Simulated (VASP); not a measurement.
Input of a VASP 6.6.1 run:

The input INCAR:

```
SYSTEM = Na3Hg
ALGO = Normal
EDIFF = 1E-7
ENCUT = 520
GGA = PE
ISIF = 2
ISMEAR = -1
LASPH = .TRUE.
LCHARG = .FALSE.
LREAL = .FALSE.
LWAVE = .FALSE.
NBANDS = 24
NELM = 100
PREC = Accurate
SIGMA = 0.1
```

KPOINTS

```
k-points
0
G
  5 5 5
  0 0 0
```

File POSCAR:

```
Na3Hg
1.0
    2.6879189200      1.5518707100      4.4008642500
   -2.6879189200      1.5518707100      4.4008642500
    0.0000000000     -3.1037414200      4.4008642500
Na Hg
3 1
Direct
    0.5000000000      0.5000000000      0.5000000000
    0.2503655800      0.2503655800      0.2503655800
    0.7496344200      0.7496344200      0.7496344200
    0.0000000000      0.0000000000      0.0000000000
```

Potentials or basis: VASP PAW PBE potentials, release 64 (Na_pv, Hg).

The run is started by

```console
$ cat potpaw_PBE.64/Na_pv/POTCAR potpaw_PBE.64/Hg/POTCAR > POTCAR
$ mpirun -np 1 vasp_std > vasp.out
```

Q: What does it give for the pressure?

A: 0.8 GPa.

Q: Estimate the band gap on the k mesh.

A: None (metal or under the smearing width).

Q: Predict the largest force.

A: 0.006 eV/Å.

Forces in eV/Å, atoms in the order of the input:
```
Na   0.000  0.000  0.000
Na   0.000  0.000 -0.006
Na   0.000  0.000  0.006
Hg   0.000  0.000  0.000
```

The run has no spin-orbit coupling, so splittings on Hg are missing.

Timing: the PBE single point behind this (4 atoms in its input) needed 36 s on one MPI rank of Intel Xeon Platinum 8488C (Sapphire Rapids). The host was shared with other jobs, which can slow a run.
